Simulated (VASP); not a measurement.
# YNi5: cell size against the level of theory, part 2 of 4

Aim: relax YNi5 at several levels and hold each cell against experiment. The start is a cell from a database of measured crystal structures.

VASP 6.6.1, plane waves and PAW; the level of theory is named at each step.

Still holding for the runs below: The k-mesh is coarse for a metal.

So far: Set-up; Relaxation with PBEsol.

## 2. Relaxation with PBEsol (continued)

Level of this step: PBEsol, spin-polarised from a ferromagnetic start; plane waves and PAW (Y_sv, Ni) (VASP).

The spin moment in the PAW sphere vanishes on all atoms.

It ends with forces that vanish by symmetry and a pressure of 0.06 GPa. The volume lies -4.2 % from that of the database's start, which holds the thermal and zero-point expansion of its experiment. The conventional cell has a = 4.818 and c = 3.883 Å. The moments are lost on the way, which shrinks a magnet's cell; a magnetic solution may have been missed.

## 3. Relaxation with LDA

This step: LDA, spin-polarised from a ferromagnetic start; plane waves and PAW (Y_sv, Ni) (VASP 6.6.1).

LDA, the lowest rung, knows the local density alone.

Input file INCAR:

```
SYSTEM = YNi5
PREC = Accurate
ENCUT = 520
EDIFF = 1E-06
NELM = 100
ISMEAR = -1
SIGMA = 0.05
LREAL = .FALSE.
ALGO = Normal
GGA = CA
NBANDS = 43
ISPIN = 2
MAGMOM = 0 1 1 1 1 1
LASPH = .TRUE.
LMAXMIX = 4
LORBIT = 11
LWAVE = .FALSE.
LCHARG = .FALSE.
KPAR = 2
IBRION = 2
NSW = 60
ISIF = 3
EDIFFG = -0.01
```

Input file POSCAR:

```
YNi5
1.0
    4.8670000000      0.0000000000      0.0000000000
   -2.4335000000      4.2149456402      0.0000000000
    0.0000000000      0.0000000000      3.9730000000
Y Ni
1 5
Direct
    0.0000000000      0.0000000000      0.0000000000
    0.3333333333      0.6666666667      0.0000000000
    0.6666666667      0.3333333333      0.0000000000
    0.5000000000      0.0000000000      0.5000000000
    0.5000000000      0.5000000000      0.5000000000
    0.0000000000      0.5000000000      0.5000000000
```

Input file KPOINTS:

```
Automatic mesh
0
Gamma
5 5 6
0 0 0
```

PAW data sets: Y_sv and Ni (PBE family, release 64).

Command:

```bash
> mpirun -np 2 vasp_std
```

What it wrote:

```text
[banner, memory and clock lines left out]
running    2 mpi-ranks, on    1 nodes
 distrk:  each k-point on    1 cores,    2 groups
 distr:  one band on    1 cores,    1 groups

 POSCAR found type information on POSCAR Y Ni
 POSCAR found :  2 types and       6 ions
 [... a notice as in an earlier step ...]

 LDA part: xc-table for (Slater(with rela. corr.)+CA(PZ))
 , standard interpolation
 POSCAR, INCAR and KPOINTS ok, starting setup
 FFT: planning ... GRIDC
 FFT: planning ... GRID_SOFT
 FFT: planning ... GRID
 WAVECAR not read
 entering main loop
       N       E                     dE             d eps       ncg     rms          rms(c)
DAV:   1     0.464690020765E+03    0.46469E+03   -0.27281E+04  3440   0.189E+03
DAV:   2    -0.763943210054E+01   -0.47233E+03   -0.45002E+03  3440   0.399E+02
DAV:   3    -0.471870870375E+02   -0.39548E+02   -0.36436E+02  3787   0.137E+02
DAV:   4    -0.488626528510E+02   -0.16756E+01   -0.16580E+01  5073   0.239E+01
DAV:   5    -0.488987807943E+02   -0.36128E-01   -0.36091E-01  4483   0.297E+00    0.522E+01
DAV:   6    -0.541812978664E+02   -0.52825E+01   -0.92087E+01  3923   0.128E+02    0.341E+01
DAV:   7    -0.440976904440E+02    0.10084E+02   -0.44357E+01  4121   0.109E+02    0.221E+01
DAV:   8    -0.435207382635E+02    0.57695E+00   -0.11754E+01  4557   0.774E+01    0.229E+01
DAV:   9    -0.419445822910E+02    0.15762E+01   -0.92554E+00  4872   0.430E+01    0.120E+01
DAV:  10    -0.418085258985E+02    0.13606E+00   -0.14605E+00  4570   0.176E+01    0.479E+00
DAV:  11    -0.418227229557E+02   -0.14197E-01   -0.29711E-01  4062   0.634E+00    0.175E+00
DAV:  12    -0.418195472700E+02    0.31757E-02   -0.23404E-02  4465   0.201E+00    0.652E-01
DAV:  13    -0.418202949595E+02   -0.74769E-03   -0.60913E-03  5452   0.138E+00    0.564E-01
DAV:  14    -0.418195024291E+02    0.79253E-03   -0.12848E-03  4983   0.571E-01    0.280E-01
DAV:  15    -0.418191294404E+02    0.37299E-03   -0.72531E-04  5671   0.533E-01    0.113E-01
DAV:  16    -0.418191513459E+02   -0.21905E-04   -0.18876E-04  4177   0.102E-01    0.101E-01
DAV:  17    -0.418191910332E+02   -0.39687E-04   -0.31807E-05  4523   0.742E-02    0.825E-02
DAV:  18    -0.418192203974E+02   -0.29364E-04   -0.16947E-05  4296   0.399E-02    0.822E-02
DAV:  19    -0.418191587996E+02    0.61598E-04   -0.44305E-05  3962   0.828E-02    0.793E-02
DAV:  20    -0.418190674782E+02    0.91321E-04   -0.13171E-04  4020   0.129E-01    0.652E-02
DAV:  21    -0.418189335827E+02    0.13390E-03   -0.81920E-04  4033   0.327E-01    0.264E-02
DAV:  22    -0.418189409064E+02   -0.73237E-05   -0.15394E-04  4550   0.972E-02    0.303E-02
DAV:  23    -0.418189410870E+02   -0.18062E-06   -0.36049E-05  4069   0.650E-02    0.233E-02
DAV:  24    -0.418189410528E+02    0.34269E-07   -0.14495E-06  1913   0.150E-02
   1 F= -.41818941E+02 E0= -.41781752E+02  d E =-.418189E+02  mag=    -0.0009
 curvature:   0.00 expect dE= 0.000E+00 dE for cont linesearch  0.000E+00
 trial: gam= 0.00000 g(F)=  0.841E-46 g(S)=  0.901E+00 ort = 0.000E+00 (trialstep = 0.100E+01)
 search vector abs. value=  0.901E+00
 bond charge predicted
       N       E                     dE             d eps       ncg     rms          rms(c)
DAV:   1    -0.692487034429E+02   -0.27430E+02   -0.26849E+02  4212   0.155E+02    0.600E+01
DAV:   2    -0.729647739116E+02   -0.37161E+01   -0.26236E+02  3972   0.219E+02    0.593E+01
DAV:   3    -0.428520262697E+02    0.30113E+02   -0.10341E+02  3914   0.108E+02    0.172E+01
DAV:   4    -0.430064149924E+02   -0.15439E+00   -0.11198E+01  4904   0.544E+01    0.124E+01
DAV:   5    -0.423337041107E+02    0.67271E+00   -0.71541E+00  4590   0.497E+01    0.968E+00
DAV:   6    -0.418328414573E+02    0.50086E+00   -0.12266E+00  5818   0.199E+01    0.648E+00
DAV:   7    -0.418242128734E+02    0.86286E-02   -0.39541E-01  6244   0.839E+00    0.267E+00
DAV:   8    -0.417990741559E+02    0.25139E-01   -0.12028E-01  5352   0.647E+00    0.149E+00
DAV:   9    -0.417998897735E+02   -0.81562E-03   -0.31239E-02  5224   0.120E+00    0.488E-01
DAV:  10    -0.418010227161E+02   -0.11329E-02   -0.35369E-03  4092   0.561E-01    0.415E-01
DAV:  11    -0.418003319371E+02    0.69078E-03   -0.20277E-03  4712   0.948E-01    0.117E-01
DAV:  12    -0.418003254062E+02    0.65308E-05   -0.21332E-04  4096   0.105E-01    0.116E-01
DAV:  13    -0.418003139810E+02    0.11425E-04   -0.66105E-05  4668   0.905E-02    0.287E-02
DAV:  14    -0.418003099932E+02    0.39878E-05   -0.75799E-06  4149   0.591E-02    0.701E-03
DAV:  15    -0.418003098567E+02    0.13645E-06   -0.13182E-06  2124   0.106E-02
   2 F= -.41800310E+02 E0= -.41768670E+02  d E =0.186312E-01  mag=    -0.0000
[...]
3 F= -.42060916E+02 E0= -.42026742E+02  d E =-.241975E+00  mag=    -0.0000
[...]
4 F= -.42060962E+02 E0= -.42026842E+02  d E =-.242021E+00  mag=    -0.0000
[...]
5 F= -.42061984E+02 E0= -.42027956E+02  d E =-.102221E-02  mag=    -0.0000
 trial-energy change:   -0.001022  1 .order   -0.001024   -0.001638   -0.000410
 step:   1.2049(harm=  1.2049)  dis= 0.00000  next Energy=   -42.062054 (dE=-0.109E-02)
 bond charge predicted
       N       E                     dE             d eps       ncg     rms          rms(c)
DAV:   1    -0.420626186432E+02   -0.63414E-03   -0.16888E-02  3590   0.735E-01    0.223E-01
DAV:   2    -0.420625725271E+02    0.46116E-04   -0.24393E-03  4132   0.762E-01    0.224E-01
DAV:   3    -0.420623652136E+02    0.20731E-03   -0.20875E-03  4046   0.107E+00    0.183E-01
DAV:   4    -0.420621491846E+02    0.21603E-03   -0.82669E-04  3992   0.668E-01    0.868E-02
DAV:   5    -0.420620670031E+02    0.82181E-04   -0.15988E-04  5040   0.200E-01    0.218E-02
DAV:   6    -0.420620652182E+02    0.17850E-05   -0.24377E-05  3812   0.519E-02    0.989E-03
DAV:   7    -0.420620651884E+02    0.29741E-07   -0.15741E-06  2246   0.116E-02
   6 F= -.42062065E+02 E0= -.42028065E+02  d E =-.110356E-02  mag=    -0.0000
 curvature:  -0.61 expect dE=-0.283E-05 dE for cont linesearch -0.722E-06
 trial: gam=-0.03469 g(F)=  0.363E-48 g(S)=  0.460E-05 ort = 0.466E-04 (trialstep = 0.964E+00)
 search vector abs. value=  0.359E-05
 reached required accuracy - stopping structural energy minimisation
```

The job ended after 3.2 min (2 MPI ranks of AMD EPYC 9R45, shared host; peak memory 0.48 GiB; 6.3 min of CPU time).

Parts of OUTCAR (step 3):

```text
The static configuration has the point symmetry D_6h.

 Found     20 irreducible k-points:

   NELECT =      61.0000    total number of electrons

 E-fermi :   7.8248

 spin component 1
 k-point     1 :       0.0000    0.0000    0.0000
  band No.  band energies     occupation
    ...
     23       6.9033      1.00000
     24       6.9033      1.00000
     25       6.9688      1.00000
     26       7.1742      1.00000
     27       7.1742      1.00000
     28       7.9960      0.03155
     29       7.9960      0.03155
     30       8.0465      0.01174
     31       9.2337      0.00000
     32       9.4216      0.00000
    ...

 k-point     2 :       0.2000    0.0000    0.0000
  band No.  band energies     occupation
    ...
     25       6.9464      1.00000
     26       7.1117      1.00000
     27       7.1524      1.00000
     28       7.3749      0.99988
     29       7.6342      0.97838
     30       7.8478      0.38679
     31       7.9951      0.03209
     32       9.0779      0.00000
     33       9.4072      0.00000
     34       9.7335      0.00000
    ...

 k-point     3 :       0.4000    0.0000    0.0000
  band No.  band energies     occupation
    ...
     26       6.8813      1.00000
     27       7.0168      1.00000
     28       7.0750      1.00000
     29       7.0892      1.00000
     30       7.2684      0.99999
     31       7.9941      0.03276
     32       8.2913      0.00009
     33       9.6147      0.00000
     34      10.0057      0.00000
     35      10.8062      0.00000
    ...

 k-point     4 :       0.2000    0.2000    0.0000
  band No.  band energies     occupation
    ...
     26       7.0054      1.00000
     27       7.0061      1.00000
     28       7.0306      1.00000
     29       7.1899      1.00000
     30       7.5655      0.99443
     31       7.9921      0.03405
     32       8.0193      0.02002
     33       9.7004      0.00000
     34      10.0517      0.00000
     35      10.9984      0.00000
    ...

  Total        0.0167165      0.0167165      0.0037029      0.0000000     -0.0000000      0.0000000
  in kB        0.3545932      0.3545932      0.0785465      0.0000000     -0.0000000      0.0000000
  external PRESSURE =       0.2625776 kB  Pullay stress =       0.0000000 kB

  energy-cutoff  :      520.00
  volume of cell :       75.53
      direct lattice vectors                 reciprocal lattice vectors
     4.764563768  0.000000000  0.000000000     0.209882803  0.121175893 -0.000000000
    -2.382281884  4.126233261 -0.000000000     0.000000000  0.242351786 -0.000000000
     0.000000000  0.000000000  3.841917170     0.000000000  0.000000000  0.260286715

 POSITION                                       TOTAL-FORCE (eV/Angst)
 -----------------------------------------------------------------------------------
      0.00000      0.00000     -0.00000        -0.000000     -0.000000      0.000000
     -0.00000      2.75082     -0.00000         0.000000      0.000000      0.000000
      2.38228      1.37541     -0.00000        -0.000000     -0.000000     -0.000000
      2.38228      0.00000      1.92096        -0.000000     -0.000000      0.000000
      1.19114      2.06312      1.92096        -0.000000      0.000000      0.000000
     -1.19114      2.06312      1.92096        -0.000000     -0.000000      0.000000
 -----------------------------------------------------------------------------------
    total drift:                                0.000000      0.000000      0.000000

  FREE ENERGIE OF THE ION-ELECTRON SYSTEM (eV)
  ---------------------------------------------------
  free  energy   TOTEN  =       -42.0620651884 eV

  energy  without entropy=      -41.9940653435  energy(sigma->0) =      -42.02806527

 total charge
# of ion       s       p       d       f       tot
--------------------------------------------------
    1        2.234   6.462   1.106   0.069   9.870
    2        0.573   0.512   8.426   0.000   9.511
    3        0.573   0.512   8.426   0.000   9.511
    4        0.572   0.537   8.379   0.000   9.489
    5        0.572   0.537   8.379   0.000   9.489
    6        0.572   0.537   8.379   0.000   9.489
--------------------------------------------------
tot          5.097   9.097  43.097   0.069  57.360

 magnetization (x)
# of ion       s       p       d       f       tot
--------------------------------------------------
    1        0.000   0.000   0.000   0.000   0.000
    2        0.000   0.000  -0.000   0.000  -0.000
    3        0.000   0.000  -0.000   0.000  -0.000
    4        0.000   0.000  -0.000   0.000  -0.000
    5        0.000   0.000  -0.000   0.000  -0.000
    6        0.000   0.000  -0.000   0.000  -0.000
--------------------------------------------------
tot          0.000   0.000  -0.000   0.000  -0.000

[... 8 parts as in an earlier step ...]

[... 6 further parts left out ...]
```

CONTCAR:

```
YNi5
   1.00000000000000
     4.7645637675632777    0.0000000000000000    0.0000000000000000
    -2.3822818837816389    4.1262332606430290   -0.0000000000000000
     0.0000000000000000    0.0000000000000000    3.8419171703929460
  Y               Ni
     1     5
Direct
     0.0000000000000000    0.0000000000000000    0.0000000000000000
     0.3333333332999970    0.6666666667000030    0.0000000000000000
     0.6666666667000030    0.3333333332999970    0.0000000000000000
     0.5000000000000000    0.0000000000000000    0.5000000000000000
     0.5000000000000000    0.5000000000000000    0.5000000000000000
     0.0000000000000000    0.5000000000000000    0.5000000000000000
```

The PAW data sets were made with PBE, though LDA sets exist; this is a small mismatch.

Relaxation path:

```
step  energy less that of the first step (eV)  largest force (eV/Å)  pressure (GPa)  volume (Å³)
   1                                   0.0000                0.0000          -11.93        81.50
   2                                   0.0186                0.0000           16.53        70.14
   3                                  -0.2420                0.0000           -0.05        75.60
   4                                  -0.2420                0.0000            0.26        75.49
   5                                  -0.2430                0.0000            0.06        75.52
   6                                  -0.2431                0.0000            0.03        75.53
```

```
conventional cell, symmetrised  before  after  change
                         a (Å)   4.867  4.765  -2.1 %
                         b (Å)   4.867  4.765  -2.1 %
                         c (Å)   3.973  3.842  -3.3 %
              volume (Å³/atom)   13.58  12.59  -7.3 %
```

The relaxed structure:

```
Y Ni
1.0
     4.76456    0.00000    0.00000
    -2.38228    4.12623    0.00000
     0.00000    0.00000    3.84192
Y Ni
1 5
Direct
  0.00000 0.00000 0.00000
  0.33333 0.66667 0.00000
  0.66667 0.33333 0.00000
  0.50000 0.00000 0.50000
  0.50000 0.50000 0.50000
  0.00000 0.50000 0.50000
```

This step gave:

* free energy (TOTEN): -42.06 eV
* energy at zero smearing: -42.03 eV
* Fermi energy: 7.825 eV
* pressure: 0.02626 GPa
* SCF cycles over all ionic steps: 76

It ends at 12.59 Å³/atom, -7.3 % from the start, with 0.03 GPa left. The conventional cell has a = 4.765 and c = 3.842 Å. The moments are lost on the way, which shrinks a magnet's cell; a magnetic solution may have been missed.

[end of part 2 of 4]

[Lines on the potential files, build, host, timing and source positions are cut from VASP's logs without a mark.]

[Logs are printed without paths, hosts, clocks, repeated set-up lines and the standing remarks that a program may print on its own settings, such as how far it seeks lower states.]

[Hosts, paths, dates, database ids (printed as entryN), source tags and the programs' standing remarks are cut or masked in the printed files.]

[A measured line is paired with the nearest computed mode of its activity, which favours agreement.]

[In band tables of VASP the shares of atoms and orbitals are scaled to a sum of 1 inside the atoms' spheres.]
